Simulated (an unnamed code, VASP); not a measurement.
## Cross-check of SmS between VASP and the unnamed code

One calculation is typed for both programs; each brings its own data sets and cutoff. How far apart do they land?

Calculated with the unnamed code; plane waves, with VASP 6.6.1 beside it; band structure at LDA, band structure at PBEsol and band structure at r2SCAN.

In doubt: a part-filled 4f shell, where there is one, can sit in one of many states, so energies may not be the lowest and differences between runs may mislead; derivatives with an open 4f shell can jump between states, which bears on forces and vibrations.

### Step 1. The starting structure

Symmetry: Fm-3m, No. 225, cubic system. Conventional cell: a = 5.662 Å, b = 5.662 Å, c = 5.662 Å, α = 90.00°, β = 90.00°, γ = 90.00°. Sm has 6 S at 2.83 Å nearest. Nearest to S lie 6 Sm at 2.83 Å. Farther neighbours and most contacts between anions are not listed.

### Step 2. VASP: band structure, LDA

Levels along a path test the potential and the projectors away from the mesh points.

Lines of VASP's logs that name or quote its potential files are left out.

File INCAR:

```
SYSTEM = SmS
PREC = Accurate
ENCUT = 450
EDIFF = 1E-06
NELM = 150
ISMEAR = 0
SIGMA = 0.02
LREAL = .FALSE.
ALGO = Normal
GGA = CA
NBANDS = 28
ISPIN = 2
MAGMOM = 5.65 -0.08
LASPH = .TRUE.
LMAXMIX = 6
AMIX = 0.2
BMIX = 1E-04
AMIX_MAG = 0.8
BMIX_MAG = 1E-04
LORBIT = 11
LWAVE = .FALSE.
LCHARG = .FALSE.
KPAR = 8
```

File POSCAR:

```
SmS
1.0
    0.0000000000      2.8310008525      2.8310008525
    2.8310008525      0.0000000000      2.8310008525
    2.8310008525      2.8310008525      0.0000000000
Sm S
1 1
Direct
    0.5000000000      0.5000000000      0.5000000000
    0.0000000000      0.0000000000      0.0000000000
```

File KPOINTS:

```
Automatic mesh
0
Gamma
4 4 4
0 0 0
```

File KPOINTS_OPT:

```
Line mode
16
Line-mode
Reciprocal
  0.00000000   0.00000000   0.00000000 GAMMA
  0.50000000   0.00000000   0.50000000 X

  0.50000000   0.00000000   0.50000000 X
  0.50000000   0.25000000   0.75000000 W

  0.50000000   0.25000000   0.75000000 W
  0.37500000   0.37500000   0.75000000 K

  0.37500000   0.37500000   0.75000000 K
  0.00000000   0.00000000   0.00000000 GAMMA

  0.00000000   0.00000000   0.00000000 GAMMA
  0.50000000   0.50000000   0.50000000 L

  0.50000000   0.50000000   0.50000000 L
  0.62500000   0.25000000   0.62500000 U

  0.62500000   0.25000000   0.62500000 U
  0.50000000   0.25000000   0.75000000 W

  0.50000000   0.25000000   0.75000000 W
  0.50000000   0.50000000   0.50000000 L

  0.50000000   0.50000000   0.50000000 L
  0.37500000   0.37500000   0.75000000 K

  0.62500000   0.25000000   0.62500000 U
  0.50000000   0.00000000   0.50000000 X
```

PAW data sets: Sm and S (PBE family, release 64).

The run is started by

```sh
$ mpirun -np 8 vasp_std
```

Numbers of over 12 decimals in the logs are rounded to 6 here.

The program printed:

```text
[banner, memory and clock lines left out]
running    8 mpi-ranks, on    1 nodes
 distrk:  each k-point on    1 cores,    8 groups
 distr:  one band on    1 cores,    1 groups

 POSCAR found type information on POSCAR SmS
 POSCAR found :  2 types and       2 ions
|                                                                             |
|           W    W    AA    RRRRR   N    N  II  N    N   GGGG   !!!           |
|           W    W   A  A   R    R  NN   N  II  NN   N  G    G  !!!           |
|           W    W  A    A  R    R  N N  N  II  N N  N  G       !!!           |
|           W WW W  AAAAAA  RRRRR   N  N N  II  N  N N  G  GGG   !            |
|           WW  WW  A    A  R   R   N   NN  II  N   NN  G    G                |
|           W    W  A    A  R    R  N    N  II  N    N   GGGG   !!!           |
|                                                                             |
|     For optimal performance we recommend to set                             |
|       NCORE = 2 up to number-of-cores-per-socket                            |
|     NCORE specifies how many cores store one orbital (NPAR=cpu/NCORE).      |
|     This setting can greatly improve the performance of VASP for DFT.       |
|     The default, NCORE=1 might be grossly inefficient on modern             |
|     multi-core architectures or massively parallel machines. Do your        |
|     Unfortunately you need to use the default for GW and RPA                |
|     calculations (for HF NCORE is supported but not extensively tested      |
|     yet).                                                                   |
|                                                                             |

|                                                                             |
|               ----> ADVICE to this user running VASP <----                  |
|                                                                             |
|     You enforced a specific xc type in the INCAR file but a different       |
|     [... a line on the potential file left out ...]
|     I HOPE YOU KNOW WHAT YOU ARE DOING!                                     |
|                                                                             |

 LDA part: xc-table for (Slater(with rela. corr.)+CA(PZ))
 , standard interpolation
 POSCAR, INCAR and KPOINTS ok, starting setup
 FFT: planning ... GRIDC
 FFT: planning ... GRID_SOFT
 FFT: planning ... GRID
 WAVECAR not read
 entering main loop
       N       E                     dE             d eps       ncg     rms          rms(c)
DAV:   1     0.123394591387E+03    0.12339E+03   -0.66895E+03  1316   0.264E+03
DAV:   2     0.441393054550E+00   -0.12295E+03   -0.10859E+03  1260   0.307E+02
DAV:   3    -0.143981428206E+02   -0.14840E+02   -0.14277E+02  1312   0.798E+01
DAV:   4    -0.172500946972E+02   -0.28520E+01   -0.28102E+01  1740   0.225E+01
DAV:   5    -0.173279341074E+02   -0.77839E-01   -0.77750E-01  1308   0.519E+00    0.320E+01
DAV:   6    -0.189204205986E+02   -0.15925E+01   -0.35435E+00  1424   0.238E+01    0.250E+01
DAV:   7    -0.187918995984E+02    0.12852E+00   -0.10108E+00  1164   0.148E+01    0.175E+01
DAV:   8    -0.187968338851E+02   -0.49343E-02   -0.17657E-01  1468   0.330E+00    0.122E+01
DAV:   9    -0.188356096535E+02   -0.38776E-01   -0.80582E-01  1168   0.118E+01    0.527E+00
DAV:  10    -0.187686817180E+02    0.66928E-01   -0.38073E-01  1164   0.830E+00    0.944E-01
DAV:  11    -0.187685466533E+02    0.13506E-03   -0.23728E-02  1436   0.177E+00    0.101E+00
DAV:  12    -0.187664896727E+02    0.20570E-02   -0.17565E-02  1352   0.169E+00    0.267E-01
DAV:  13    -0.187667171520E+02   -0.22748E-03   -0.10975E-03  1448   0.293E-01    0.249E-01
DAV:  14    -0.187668068675E+02   -0.89715E-04   -0.25462E-04  1652   0.149E-01    0.205E-01
DAV:  15    -0.187668234147E+02   -0.16547E-04   -0.85370E-04  1248   0.347E-01    0.162E-01
DAV:  16    -0.187667772402E+02    0.46174E-04   -0.93162E-05  1532   0.106E-01    0.618E-02
DAV:  17    -0.187667552126E+02    0.22028E-04   -0.32278E-05  1456   0.707E-02    0.253E-02
DAV:  18    -0.187667648591E+02   -0.96465E-05   -0.19791E-05   844   0.403E-02    0.207E-02
DAV:  19    -0.187667689602E+02   -0.41010E-05   -0.28429E-06   708   0.189E-02    0.167E-02
DAV:  20    -0.187667713836E+02   -0.24234E-05   -0.39483E-06   772   0.268E-02    0.299E-02
DAV:  21    -0.187667704464E+02    0.93713E-06   -0.70290E-06   756   0.331E-02
   1 F= -.18766770E+02 E0= -.18765364E+02  d E =-.281384E-02  mag=     5.8806
 Start KPOINTS_OPT (optional k-point list driver)
k-point batch [1-8\160]
       N       E                     dE             ncg
[...]
DAV:   6    -0.963084382179E+03   -0.40390E-01     1392
DAV:   7    -0.963088021955E+03   -0.36398E-02     1412
DAV:   8    -0.963088150464E+03   -0.12851E-03     1376
DAV:   9    -0.963088162526E+03   -0.12062E-04     1188
DAV:  10    -0.963088163204E+03   -0.67799E-06      792
[...]
k-point batch [153-160\160]
       N       E                     dE             ncg
DAV:   1     0.575684733692E+02   -0.59034E+04     1376
DAV:   2    -0.828253022195E+03   -0.88582E+03     1248
DAV:   3    -0.942617575537E+03   -0.11436E+03     1424
DAV:   4    -0.955045445078E+03   -0.12428E+02     1672
DAV:   5    -0.955681219155E+03   -0.63577E+00     1276
DAV:   6    -0.955744914951E+03   -0.63696E-01     1444
DAV:   7    -0.955748677433E+03   -0.37625E-02     1336
DAV:   8    -0.955748827163E+03   -0.14973E-03     1480
DAV:   9    -0.955748838447E+03   -0.11285E-04     1132
DAV:  10    -0.955748839486E+03   -0.10383E-05      856
DAV:  11    -0.955748839510E+03   -0.24916E-07      596
```

From OUTCAR (step 2):

```text
ion  position               nearest neighbor table
   1  0.500  0.500  0.500-   2 2.83   2 2.83   2 2.83   2 2.83   2 2.83   2 2.83
   2  0.000  0.000  0.000-   1 2.83   1 2.83   1 2.83   1 2.83   1 2.83   1 2.83

  LATTYP: Found a face centered cubic cell.
 ALAT       =     5.6620017050

 Subroutine GETGRP returns: Found 48 space group operations
 (whereof 48 operations were pure point group operations)

The static configuration has the point symmetry O_h .

 Found      8 irreducible k-points:

   k-points           NKPTS =      8   k-points in BZ     NKDIM =      8   number of bands    NBANDS=     28

   dimension x,y,z NGX =    28 NGY =   28 NGZ =   28
   dimension x,y,z NGXF=    56 NGYF=   56 NGZF=   56

   ENCUT  =  450.0 eV  33.07 Ry    5.75 a.u.   6.92  6.92  6.92*2*pi/ulx,y,z

   NELECT =      22.0000    total number of electrons

 k-points in reciprocal lattice and weights: Automatic mesh
   0.00000000  0.00000000  0.00000000       0.016
   0.25000000  0.00000000  0.00000000       0.125
   0.50000000  0.00000000  0.00000000       0.062
   0.25000000  0.25000000  0.00000000       0.094
   0.50000000  0.25000000  0.00000000       0.375
  -0.25000000  0.25000000  0.00000000       0.188
   0.50000000  0.50000000  0.00000000       0.047
  -0.25000000  0.50000000  0.25000000       0.094

 average (electrostatic) potential at core
       1 -38.7576       2 -86.7732

 E-fermi :   5.0376

 spin component 1
 k-point     1 :       0.0000    0.0000    0.0000
  band No.  band energies     occupation
    ...
      5      -8.6966      1.00000
      6       2.2260      1.00000
      7       2.2260      1.00000
      8       2.2260      1.00000
      9       4.7024      1.00000
     10       5.0464      0.26752
     11       5.0464      0.26752
     12       5.0464      0.26751
     13       5.4912      0.00000
     14       5.4912      0.00000
    ...

 k-point     2 :       0.2500    0.0000    0.0000
  band No.  band energies     occupation
    ...
     10       4.8907      1.00000
     11       4.8907      1.00000
     12       4.9956      0.99852
     13       5.0169      0.92891
     14       5.0169      0.92890
     15       5.0498      0.19484
     16       6.7073      0.00000
     17       7.1378      0.00000
     18       7.1378      0.00000
     19       9.2390      0.00000
    ...

 k-point     3 :       0.5000    0.0000    0.0000
  band No.  band energies     occupation
    ...
     10       4.8238      1.00000
     11       4.8238      1.00000
     12       4.9270      1.00000
     13       4.9270      1.00000
     14       4.9553      1.00000
     15       5.0534      0.13263
     16       8.6427      0.00000
     17       8.7179      0.00000
     18       9.0508      0.00000
     19       9.0508      0.00000
    ...

 k-point     4 :       0.2500    0.2500    0.0000
  band No.  band energies     occupation
    ...
      9       4.3123      1.00000
     10       4.9118      1.00000
     11       4.9118      1.00000
     12       4.9319      1.00000
     13       4.9537      1.00000
     14       5.0860      0.00031
     15       5.2642      0.00000
     16       5.2642      0.00000
     17       7.5341      0.00000
     18       7.9355      0.00000
    ...

 k-point     5 :       0.5000    0.2500    0.0000
  band No.  band energies     occupation
    ...
     10       4.8375      1.00000
     11       4.8659      1.00000
     12       4.9095      1.00000
     13       4.9326      1.00000
     14       4.9470      1.00000
     15       5.0857      0.00034
     16       6.0388      0.00000
     17       9.2249      0.00000
     18       9.5856      0.00000
     19      10.0127      0.00000
    ...

 k-point     6 :      -0.2500    0.2500    0.0000
  band No.  band energies     occupation
    ...
     10       4.8136      1.00000
     11       4.8699      1.00000
     12       4.9214      1.00000
     13       4.9476      1.00000
     14       4.9614      1.00000
     15       5.0398      0.43866
     16       7.5591      0.00000
     17       7.8482      0.00000
     18       8.3570      0.00000
     19       8.9236      0.00000
    ...

  Total       -0.3836896     -0.3836896     -0.3836896      0.0000000     -0.0000000      0.0000000
  in kB      -13.5469231    -13.5469231    -13.5469231      0.0000000     -0.0000000      0.0000000
  external PRESSURE =     -13.5469231 kB  Pullay stress =       0.0000000 kB

  energy-cutoff  :      450.00
  volume of cell :       45.38
      direct lattice vectors                 reciprocal lattice vectors
     0.000000000  2.831000852  2.831000852    -0.176615984  0.176615984  0.176615984
     2.831000852  0.000000000  2.831000852     0.176615984 -0.176615984  0.176615984
     2.831000852  2.831000852  0.000000000     0.176615984  0.176615984 -0.176615984

 POSITION                                       TOTAL-FORCE (eV/Angst)
 -----------------------------------------------------------------------------------
      2.83100      2.83100      2.83100         0.000000     -0.000000     -0.000000
      0.00000      0.00000      0.00000        -0.000000      0.000000      0.000000
 -----------------------------------------------------------------------------------
    total drift:                                0.000000      0.000000      0.000000

  FREE ENERGIE OF THE ION-ELECTRON SYSTEM (eV)
  ---------------------------------------------------
  free  energy   TOTEN  =       -18.7667704464 eV

  energy  without entropy=      -18.7639566032  energy(sigma->0) =      -18.76536352

 total charge
# of ion       s       p       d       f       tot
--------------------------------------------------
    1        2.016   5.631   0.453   5.519  13.620
    2        1.312   2.430   0.000   0.000   3.741
--------------------------------------------------
tot          3.328   8.061   0.453   5.519  17.361

 magnetization (x)
# of ion       s       p       d       f       tot
--------------------------------------------------
    1       -0.010  -0.066   0.112   5.461   5.496
    2       -0.007  -0.065   0.000   0.000  -0.072
--------------------------------------------------
tot         -0.018  -0.131   0.112   5.461   5.424

[... 6 further parts left out ...]
```

Without U or exact exchange the f electrons of Sm come out too delocalised, which can shrink the cell and pin f bands at the Fermi level. The PAW data sets were made with PBE, a small mismatch for LDA.

(Part 1 of 3 ends here.)

[Lines on the potential files, build, host, timing and source positions are cut from VASP's logs without a mark.]

[Logs are printed without paths, hosts, clocks, repeated set-up lines and the standing remarks that a program may print on its own settings, such as how far it seeks lower states.]

[Hosts, paths, dates, database ids (printed as entryN), source tags and the programs' standing remarks are cut or masked in the printed files.]
